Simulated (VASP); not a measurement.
Set up this calculation in VASP 6.6.1, as the native input.

```
Task                   : single point
Functional             : PBEsol
Potentials or basis    : VASP PAW PBE potentials, release 64 (Lu, Se)
Cutoff                 : 520 eV
k mesh                 : 14 × 14 × 14
Occupations            : gaussian, width 0.1 eV
Spin                   : no spin polarisation
Dipole correction      : no
Further INCAR settings : ALGO = Normal; EDIFF = 1e-06; NBANDS = 22
```

The structure of LuSe lies in POSCAR:

```
LuSe
1.0
    0.0000000000      2.7754634151      2.7754634151
    2.7754634151      0.0000000000      2.7754634151
    2.7754634151      2.7754634151      0.0000000000
Lu Se
1 1
Direct
    0.0000000000      0.0000000000      0.0000000000
    0.5000000000      0.5000000000      0.5000000000
```

One way to write it, as run:

INCAR

```
SYSTEM = LuSe
  ALGO = Normal
  EDIFF = 1E-6
  ENCUT = 520
  GGA = PS
  ISIF = 2
  ISMEAR = 0
  LASPH = .True.
  LCHARG = .False.
  LREAL = .False.
  LWAVE = .False.
  NBANDS = 22
  NELM = 100
  PREC = Accurate
  SIGMA = 0.1
```

KPOINTS

```
k-points
0
Gamma
  14 14 14
  0 0 0
```

Potentials or basis: VASP PAW PBE potentials, release 64 (Lu, Se).

Command:

```bash
$ cat potpaw_PBE.64/Lu/POTCAR potpaw_PBE.64/Se/POTCAR > POTCAR
$ mpirun -np 1 vasp_std > vasp.out
```

It gave:

The pressure is 0.4 GPa and the band gap on the k mesh is zero (an odd number of electrons rules out a gap without spin polarisation).

Caveat: the PAW data sets were made with another functional, which shifts forces and pressure a little; spin-orbit coupling is left out, which moves the levels of the heavy elements.

Run time: 46 s on 1 thread of Intel(R) Xeon(R) 6975P-C (Granite Rapids), with other jobs on the host, peak memory 0.26 GiB.
